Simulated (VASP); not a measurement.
# TiHg (P4/mmm) in VASP: notebook

Runs on TiHg. Level: r2SCAN. Tasks: single point.

Program: VASP 6.6.1. These are calculated values, not measurements. Logs are shortened: lines on timing, memory, paths and dates and some standing lists are left out, and cuts for length are marked.

## (1) The cell of the first run

The structure is tetragonal, space group P4/mmm (No. 123). The conventional cell has a = 2.889 Å, b = 2.889 Å, c = 4.364 Å, α = 90.00°, β = 90.00°, γ = 90.00°. Within 3.8 Å of Ti (site symmetry 4/mmm) lie 4 Ti at 2.89 Å and 8 Hg at 2.99 Å. Within 3.8 Å of Hg (site symmetry 4/mmm) lie 4 Hg at 2.89 Å and 8 Ti at 2.99 Å.

## (2) Single point, r2SCAN (strain -0.040 along x and y, +0.080 along z)

Contents of POSCAR:

```
TiHg
1.0
    2.8886400000      0.0000000000      0.0000000000
    0.0000000000      2.8886400000      0.0000000000
    0.0000000000      0.0000000000      4.3642800000
Ti Hg
1 1
Direct
    0.5000000000      0.5000000000      0.5000000000
    0.0000000000      0.0000000000      0.0000000000
```

Contents of INCAR.step1:

```
SYSTEM = TiHg
  PREC = Accurate
  ENCUT = 520
  ISMEAR = 0
  SIGMA = 0.15
  LREAL = .FALSE.
  LASPH = .TRUE.
  NELM = 100
  NBANDS = 19
  GGA = PE
  ALGO = Normal
  EDIFF = 1E-4
  LWAVE = .TRUE.
  LCHARG = .FALSE.
```

Contents of INCAR.step2:

```
SYSTEM = TiHg
  PREC = Accurate
  ENCUT = 520
  EDIFF = 1E-6
  ISMEAR = 0
  SIGMA = 0.15
  LREAL = .FALSE.
  LASPH = .TRUE.
  NELM = 100
  ALGO = Normal
  ISIF = 2
  LWAVE = .FALSE.
  LCHARG = .FALSE.
  METAGGA = R2SCAN
  LMIXTAU = .TRUE.
  NBANDS = 19
  ISTART = 1
```

Contents of KPOINTS:

```
regular mesh
0
G
  16 16 12
  0 0 0
```

Potentials or basis: VASP PAW PBE potentials, release 64 (Ti_sv, Hg).

Launch:

```console
cat potpaw_PBE.64/Ti_sv/POTCAR potpaw_PBE.64/Hg/POTCAR > POTCAR
cp INCAR.step1 INCAR
mpirun -np 1 vasp_std > vasp.out
cp INCAR.step2 INCAR
mpirun -np 1 vasp_std > vasp.out
```

OUTCAR:

```text
SYSTEM = TiHg
   PREC = Accurate
   ENCUT = 520
   EDIFF = 1E-6
   ISMEAR = 0
   LREAL = .FALSE.
   LASPH = .TRUE.
   NELM = 100
   ISIF = 2
   METAGGA = R2SCAN
   ISTART = 1

 ion  position               nearest neighbor table
   1  0.500  0.500  0.500-   2 2.99   2 2.99   2 2.99   2 2.99   2 2.99   2 2.99   2 2.99   2 2.99

   2  0.000  0.000  0.000-   1 2.99   1 2.99   1 2.99   1 2.99   1 2.99   1 2.99   1 2.99   1 2.99

  LATTYP: Found a simple tetragonal cell.
 ALAT       =     2.8886400000
 C/A-ratio  =     1.5108424726

  Lattice vectors:

 A1 = (   2.8886400000,   0.0000000000,   0.0000000000)
 A2 = (   0.0000000000,   2.8886400000,   0.0000000000)
 A3 = (   0.0000000000,   0.0000000000,   4.3642800000)

Analysis of symmetry for initial positions (statically):
=====================================================================
 Subroutine PRICEL returns:
 Original cell was already a primitive cell.

 Routine SETGRP: Setting up the symmetry group for a
 simple tetragonal supercell.

 Subroutine GETGRP returns: Found 16 space group operations
 (whereof 16 operations were pure point group operations)
 out of a pool of 16 trial point group operations.

The static configuration has the point symmetry D_4h.

Analysis of symmetry for dynamics (positions and initial velocities):
=====================================================================
 Subroutine PRICEL returns:
 Original cell was already a primitive cell.

 Routine SETGRP: Setting up the symmetry group for a
 simple tetragonal supercell.

 Subroutine GETGRP returns: Found 16 space group operations
 (whereof 16 operations were pure point group operations)
 out of a pool of 16 trial point group operations.

The dynamic configuration has the point symmetry D_4h.

 Subroutine INISYM returns: Found 16 space group operations
 (whereof 16 operations are pure point group operations),
 and found     1 'primitive' translations

----------------------------------------------------------------------------------------

                                     Primitive cell

  volume of cell :      36.4166

  direct lattice vectors                    reciprocal lattice vectors
     2.888640000  0.000000000  0.000000000     0.346183671  0.000000000  0.000000000
     0.000000000  2.888640000  0.000000000     0.000000000  0.346183671  0.000000000
     0.000000000  0.000000000  4.364280000     0.000000000  0.000000000  0.229132870

  length of vectors
     2.888640000  2.888640000  4.364280000     0.346183671  0.346183671  0.229132870

  position of ions in fractional coordinates (direct lattice)
     0.500000000  0.500000000  0.500000000
     0.000000000  0.000000000  0.000000000

  ion indices of the primitive-cell ions
   primitive index   ion index
                 1           1
                 2           2

----------------------------------------------------------------------------------------

 KPOINTS: regular mesh

Automatic generation of k-mesh.
 Grid dimensions read from file:
 generate k-points for:   16   16   12

 Generating k-lattice:

  Cartesian coordinates                     Fractional coordinates (reciprocal lattice)
     0.021636479  0.000000000  0.000000000     0.062500000  0.000000000  0.000000000
     0.000000000  0.021636479  0.000000000     0.000000000  0.062500000  0.000000000
     0.000000000  0.000000000  0.019094406     0.000000000  0.000000000  0.083333333

  Length of vectors
     0.021636479  0.021636479  0.019094406

  Shift w.r.t. Gamma in fractional coordinates (k-lattice)
     0.000000000  0.000000000  0.000000000

 Subroutine IBZKPT returns following result:
 ===========================================

 Found    315 irreducible k-points:

 Following reciprocal coordinates:
            Coordinates               Weight
  0.000000  0.000000  0.000000      1.000000
  0.062500  0.000000  0.000000      4.000000
  0.125000  0.000000  0.000000      4.000000
  0.187500  0.000000  0.000000      4.000000
  0.250000  0.000000  0.000000      4.000000
  0.312500  0.000000  0.000000      4.000000
[... 16 lines left out ...]
  0.437500  0.125000  0.000000      8.000000
  0.500000  0.125000  0.000000      4.000000
 [... further k-points ...]
   k-points           NKPTS =    315   k-points in BZ     NKDIM =    315   number of bands    NBANDS=     19
   number of dos      NEDOS =    301   number of ions     NIONS =      2
   total plane-waves  NPLWV =  18432
   dimension x,y,z NGX =    24 NGY =   24 NGZ =   32
   dimension x,y,z NGXF=    48 NGYF=   48 NGZF=   64
   ions per type =               1   1
   NGX,Y,Z   is equivalent  to a cutoff of  13.81, 13.81, 12.19 a.u.
   NGXF,Y,Z  is equivalent  to a cutoff of  27.62, 27.62, 24.38 a.u.
 SYSTEM =  TiHg
   PREC   = accura    normal or accurate (medium, high low for compatibility)
   ISTART =      1    job   : 0-new  1-cont  2-samecut
   ICHARG =      0    charge: 1-file 2-atom 10-const
   ISPIN  =      1    spin polarized calculation?
   LNONCOLLINEAR =      F non collinear calculations
   LSORBIT =      F    spin-orbit coupling
   LASPH  =      T    aspherical Exc in radial PAW
   ENCUT  =  520.0 eV  38.22 Ry    6.18 a.u.   5.37  5.37  8.11*2*pi/ulx,y,z
   NELM   =    100;   NELMIN=  2; NELMDL=  0     # of ELM steps
   EDIFF  = 0.1E-05   stopping-criterion for ELM
   LREAL  =      F    real-space projection
   EDIFFG = 0.1E-04   stopping-criterion for IOM
   NSW    =      0    number of steps for IOM
   IBRION =     -1    ionic relax: 0-MD 1-quasi-New 2-CG
   NFREE  =      0    steps in history (QN), initial steepest desc. (CG)
   ISIF   =      2    stress and relaxation
   ISYM   =      2    0-nonsym 1-usesym 2-fastsym
   POTIM  = 0.5000    time-step for ionic-motion
   TEBEG  =    0.0;   TEEND  =   0.0 temperature during run
   PSTRESS=    0.0 pullay stress
   NELECT =      24.0000    total number of electrons
   NUPDOWN=      -1.0000    fix difference up-down
   EMIN   =  10.00;   EMAX   =-10.00  energy-range for DOS
   EFERMI =   0.00;   METHOD = LEGACY
   ISMEAR =     0;   SIGMA  =   0.15  broadening in eV -4-tet -1-fermi 0-gaus
   EFERMI_NEDOS =   21; number of points for ismear=-14 and -15
   IALGO  =     38    algorithm
   IMIX   =      4    mixing-type and parameters
     AMIX     =   0.40;   BMIX     =  1.00
     AMIX_MAG =   1.60;   BMIX_MAG =  1.00
  volume/ion in A,a.u.               =      18.21       122.88
  Fermi-wavevector in a.u.,A,eV,Ry     =   1.424663  2.692222 27.615258  2.029664
  Thomas-Fermi vector in A             =   2.545130
   LORBIT       =      0    0 simple, 1 ext, 2 COOP (PROOUT), +10 PAW based schemes
   METAGGA = R2SCAN    functional components
   LHFCALC =     F    Hartree Fock is set to
   AEXX    =    0.0000 exact exchange contribution
   IVDW    =     0    specifies the selected vdW correction
   LEPSILON=     F    determine dielectric tensor
   LRPA    =     F    only Hartree local field effects (RPA)
 non-spin polarized calculation
 Gauss-broadening in eV      SIGMA  =   0.15
  energy-cutoff  :      520.00
  volume of cell :       36.42
 maximum number of plane-waves:       996
 NGX is ok and might be reduce to    24
   NGX = 11   NGY = 11   NGZ = 17

 number of electron      24.0000008 magnetization

 Free energy of the ion-electron system (eV)
  ---------------------------------------------------
  ext. energy  EPLUGINS =         0.00000000
  ---------------------------------------------------
  free energy    TOTEN  =       -62.37178438 eV

  energy without entropy =      -62.34839572  energy(sigma->0) =      -62.36009005

 E-fermi :   6.4719     XC(G=0): -12.7622

 val. band max:        6.4707224509   @ k =   0.3125   0.0000   0.0000
 cond. band min:       6.4749713840   @ k =   0.4375   0.1250   0.4167
 fundamental gap:      0.0042489331
 Fermi energy:         6.4718895595

 k-point     1 :       0.0000    0.0000    0.0000
  band No.  band energies     occupation
      1     -52.9358      2.00000
      2     -28.3471      2.00000
      3     -27.8449      2.00000
      4     -27.8449      2.00000
      5      -3.6276      2.00000
      6      -2.8694      2.00000
[... 11 lines left out ...]
     18      16.9642      0.00000
     19      16.9642      0.00000

 k-point     2 :       0.0625    0.0000    0.0000
  band No.  band energies     occupation
      1     -52.9340      2.00000
      2     -28.3455      2.00000
      3     -27.8604      2.00000
      4     -27.8436      2.00000
      5      -3.5358      2.00000
      6      -2.8237      2.00000
[... 11 lines left out ...]
     18      16.3539      0.00000
     19      17.1277      0.00000

 k-point     3 :       0.1250    0.0000    0.0000
  band No.  band energies     occupation
      1     -52.9290      2.00000
      2     -28.3409      2.00000
      3     -27.9045      2.00000
      4     -27.8400      2.00000
      5      -3.2978      2.00000
      6      -2.6559      2.00000
[... 11 lines left out ...]
     18      15.0603      0.00000
     19      17.5994      0.00000

 k-point     4 :       0.1875    0.0000    0.0000
  band No.  band energies     occupation
      1     -52.9215      2.00000
      2     -28.3339      2.00000
      3     -27.9700      2.00000
      4     -27.8346      2.00000
      5      -3.0436      2.00000
      6      -2.2562      2.00000
[... 11 lines left out ...]
     18      13.8511      0.00000
     19      18.3347      0.00000

 k-point     5 :       0.2500    0.0000    0.0000
  band No.  band energies     occupation
      1     -52.9127      2.00000
      2     -28.3257      2.00000
      3     -28.0465      2.00000
      4     -27.8283      2.00000
      5      -2.8636      2.00000
      6      -1.6880      2.00000
[... 11 lines left out ...]
     18      13.2877      0.00000
     19      19.2812      0.00000
[... 334 lines left out ...]
      2     -28.3111      2.00000
      3     -28.1153      2.00000
      4     -27.8790      2.00000
      5      -2.3483      2.00000
      6      -1.7140      2.00000
[... 11 lines left out ...]
     18      13.1930      0.00000
     19      17.6835      0.00000

 k-point    22 :       0.3750    0.1250    0.0000
  band No.  band energies     occupation
      1     -52.8897      2.00000
      2     -28.3040      2.00000
      3     -28.1786      2.00000
      4     -27.8731      2.00000
      5      -2.2568      2.00000
      6      -1.9029      2.00000
[... 11 lines left out ...]
     18      13.3010      0.00000
     19      18.1665      0.00000

 k-point    23 :       0.4375    0.1250    0.0000
  band No.  band energies     occupation
      1     -52.8847      2.00000
      2     -28.2994      2.00000
      3     -28.2206      2.00000
      4     -27.8691      2.00000
      5      -2.1936      2.00000
      6      -2.0239      2.00000
[... 11 lines left out ...]
     18      14.2685      0.00000
     19      16.8747      0.00000

 k-point    24 :       0.5000    0.1250    0.0000
  band No.  band energies     occupation
      1     -52.8829      2.00000
      2     -28.2977      2.00000
      3     -28.2353      2.00000
      4     -27.8677      2.00000
      5      -2.1703      2.00000
      6      -2.0654      2.00000
[... 11 lines left out ...]
     18      15.1546      0.00000
     19      15.9233      0.00000

 [... further k-points ...]

------------------------ aborting loop because EDIFF is reached ----------------------------------------

  FORCE on cell =-STRESS in cart. coord.  units (eV):
  Direction    XX          YY          ZZ          XY          YZ          ZX
  --------------------------------------------------------------------------------------
  -------------------------------------------------------------------------------------
  Total        0.8855469      0.8855469     -0.6837151      0.0000000      0.0000000      0.0000000
  in kB       38.9603361     38.9603361    -30.0805877      0.0000000      0.0000000      0.0000000
  external PRESSURE =      15.9466948 kB  Pullay stress =       0.0000000 kB

 VOLUME and BASIS-vectors are now :
 -----------------------------------------------------------------------------
  energy-cutoff  :      520.00
  volume of cell :       36.42
      direct lattice vectors                 reciprocal lattice vectors
     2.888640000  0.000000000  0.000000000     0.346183671  0.000000000  0.000000000
     0.000000000  2.888640000  0.000000000     0.000000000  0.346183671  0.000000000
     0.000000000  0.000000000  4.364280000     0.000000000  0.000000000  0.229132870

 POSITION                                       TOTAL-FORCE (eV/Angst)
 -----------------------------------------------------------------------------------
      1.44432      1.44432      2.18214         0.000000      0.000000      0.000000
      0.00000      0.00000      0.00000         0.000000      0.000000      0.000000
 -----------------------------------------------------------------------------------
    total drift:                                0.000000      0.000000     -0.000000

  FREE ENERGIE OF THE ION-ELECTRON SYSTEM (eV)
  ---------------------------------------------------
  free  energy   TOTEN  =       -62.3717843770 eV

  energy  without entropy=      -62.3483957224  energy(sigma->0) =      -62.36009005
```

Wall time 5.3 min (1 thread of AMD EPYC 9R45 (Zen 5), shared host); peak memory 0.31 GiB.

What came out:

```
Free energy            : -62.3718 eV
Pressure               : 1.6 GPa
Band gap on the k mesh : zero (bands 12 and 13 overlap by 1.40 eV)
```

Stress tensor (GPa, compression positive):
```
 3.90  0.00  0.00
 0.00  3.90  0.00
 0.00  0.00 -3.01
```

Caveat: the cell differs from its parent crystal (strain -0.040 along x and y, +0.080 along z); the stress differs along the axes, from -3 to 4 GPa; the PAW data sets were made with another functional, which shifts forces and pressure a little; spin-orbit coupling is left out, which moves the levels of the heavy elements.

## (3) Single point, r2SCAN (strain +0.080 along x and y, -0.080 along z)

Contents of POSCAR:

```
TiHg
1.0
    3.2497200000      0.0000000000      0.0000000000
    0.0000000000      3.2497200000      0.0000000000
    0.0000000000      0.0000000000      3.7177200000
Ti Hg
1 1
Direct
    0.5000000000      0.5000000000      0.5000000000
    0.0000000000      0.0000000000      0.0000000000
```

Contents of INCAR.step1:

```
ALGO = Normal
EDIFF = 1E-4
ENCUT = 520
GGA = PE
ISMEAR = 0
LASPH = True
LCHARG = False
LREAL = False
LWAVE = True
NBANDS = 19
NELM = 80
PREC = Accurate
SIGMA = 0.15
```

Contents of INCAR.step2:

```
ALGO = Normal
EDIFF = 1E-6
ENCUT = 520
ISIF = 2
ISMEAR = 0
ISTART = 1
LASPH = True
LCHARG = False
LMIXTAU = True
LREAL = False
LWAVE = False
METAGGA = R2SCAN
NBANDS = 19
NELM = 80
PREC = Accurate
SIGMA = 0.15
```

Contents of KPOINTS:

```
k-points
0
Gamma
  16 16 12
```

Potentials or basis: VASP PAW PBE potentials, release 64 (Ti_sv, Hg).

Launch:

```console
cat potpaw_PBE.64/Ti_sv/POTCAR potpaw_PBE.64/Hg/POTCAR > POTCAR
cp INCAR.step1 INCAR
mpirun -np 1 vasp_std > vasp.out
cp INCAR.step2 INCAR
mpirun -np 1 vasp_std > vasp.out
```

Run time: 5.8 min. Hardware: 1 thread of Intel Xeon Platinum 8488C (Sapphire Rapids), shared host; peak memory 0.34 GiB.

Results (log left out):

- Free energy: -62.3105 eV
- Pressure: -5.9 GPa
- Band gap on the k mesh: zero (bands 12 and 13 overlap by 0.67 eV)

Stress tensor (GPa, compression positive):
```
-6.58  0.00  0.00
 0.00 -6.58  0.00
 0.00  0.00 -4.56
```

Levels at points of the mesh, in eV from the Fermi level:
```csv
k point,band 8,band 9,band 10,band 11,band 12,band 13,band 14,band 15,band 16,band 17
"(0.00, 0.00, 0.00)",-7.33,-7.33,-7.09,-0.29,-0.02,1.78,1.78,2.14,3.33,6.95
"(0.50, 0.00, 0.00)",-7.52,-7.20,-4.57,-4.00,-0.40,-0.27,0.88,1.55,2.83,9.74
"(0.50, 0.50, 0.00)",-7.88,-6.51,-3.14,-0.56,-0.56,0.80,1.33,1.33,2.43,3.98
"(0.00, 0.00, 0.50)",-7.40,-7.04,-5.93,-4.49,-0.66,0.77,0.77,1.63,2.01,11.34
"(0.50, 0.00, 0.50)",-7.47,-6.87,-4.09,-1.46,-1.10,-0.05,1.64,1.70,1.97,3.66
"(0.50, 0.50, 0.50)",-6.86,-6.50,-1.90,-1.83,-1.83,0.14,1.89,2.44,5.85,5.85
```

Caveat: the cell differs from its parent crystal (strain +0.080 along x and y, -0.080 along z); the cell stands under tension; the PAW data sets were made with another functional, which shifts forces and pressure a little; spin-orbit coupling is left out, which moves the levels of the heavy elements.

(Part 1 of 2 ends here.)
